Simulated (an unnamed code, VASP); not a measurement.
# TlBi in VASP and in the unnamed code

INCAR

```
PREC = Accurate
ENCUT = 520
EDIFF = 1E-7
ISMEAR = 0
SIGMA = 0.1
LREAL = False
LASPH = True
NELM = 80
ALGO = Fast
ISIF = 2
LWAVE = False
LCHARG = False
GGA = PS
NBANDS = 21
```

Contents of KPOINTS:

```
Automatic mesh
0
Gamma
  10 10 10
```

The input POSCAR:

```
TlBi
1.0
    3.8892606610      0.0000000000      0.0000000000
    0.0000000000      3.8892606610      0.0000000000
    0.0000000000      0.0000000000      3.8892606610
Tl Bi
1 1
Direct
    0.0000000000      0.0000000000      0.0000000000
    0.5000000000      0.5000000000      0.5000000000
```

Input for the unnamed code:

```yaml
crystal:
  lattice:
    - [3.889260661, 0.0, 0.0]
    - [0.0, 3.889260661, 0.0]
    - [0.0, 0.0, 3.889260661]
  atoms:
    - { symbol: Tl, position: [0.0, 0.0, 0.0] }
    - { symbol: Bi, position: [0.5, 0.5, 0.5] }
basis:
  ecutwfc: 420
kpoints:
  mp_grid: { grid: [10, 10, 10] }
hamiltonian:
  xc: pbesol
scf:
  occupations: { method: gaussian, width: 0.1 }
  eigensolver: { kind: davidson }
output:
  forces: true
  eigenvalues: true
  stress: true
```

The cell comes from a database or a generator and needn't be the stable form of this composition.

Alike in both runs: task single point; functional PBEsol; k mesh 10 × 10 × 10; occupations gaussian, width 0.1 eV; no spin polarisation.

```csv
,VASP,unnamed code
version,VASP 6.6.1,unnamed code
potentials or method,"VASP PAW PBE potentials, release 64 (Tl_d, Bi_d)","scalar-relativistic, plane waves, PAW"
plane-wave cutoff (eV),520,420
valence electrons in the cell,28,28
```

```tsv
	VASP	unnamed code	unnamed code less VASP
gap on the k mesh at the Fermi level (eV)	none	none	-
pressure (GPa)	0.0	0.0	+0.06
```

A gap of «none» marks a metal or a gap that the smearing closes. With one functional, cell and mesh, what is left measures potentials, basis and numerics.

Caveats: the PAW data sets were made with another functional, which shifts forces and pressure a little (VASP); spin-orbit coupling is left out, which moves the levels of the heavy elements.

How long it took:

- unnamed code: 6.5 s of wall time on 1 thread of an Intel Xeon Platinum 8259CL (Skylake/Cascade Lake), started by `dft run input.yaml --threads 1 --pin off --max-ram 2560MiB --backend cpu --events-out ev --progress --plain --runs-dir out`.

Each run was timed once on a host shared with other jobs, which can slow it. A run may also have computed things that aren't shown. The unnamed code was a development build. These times show the scale of the cost.
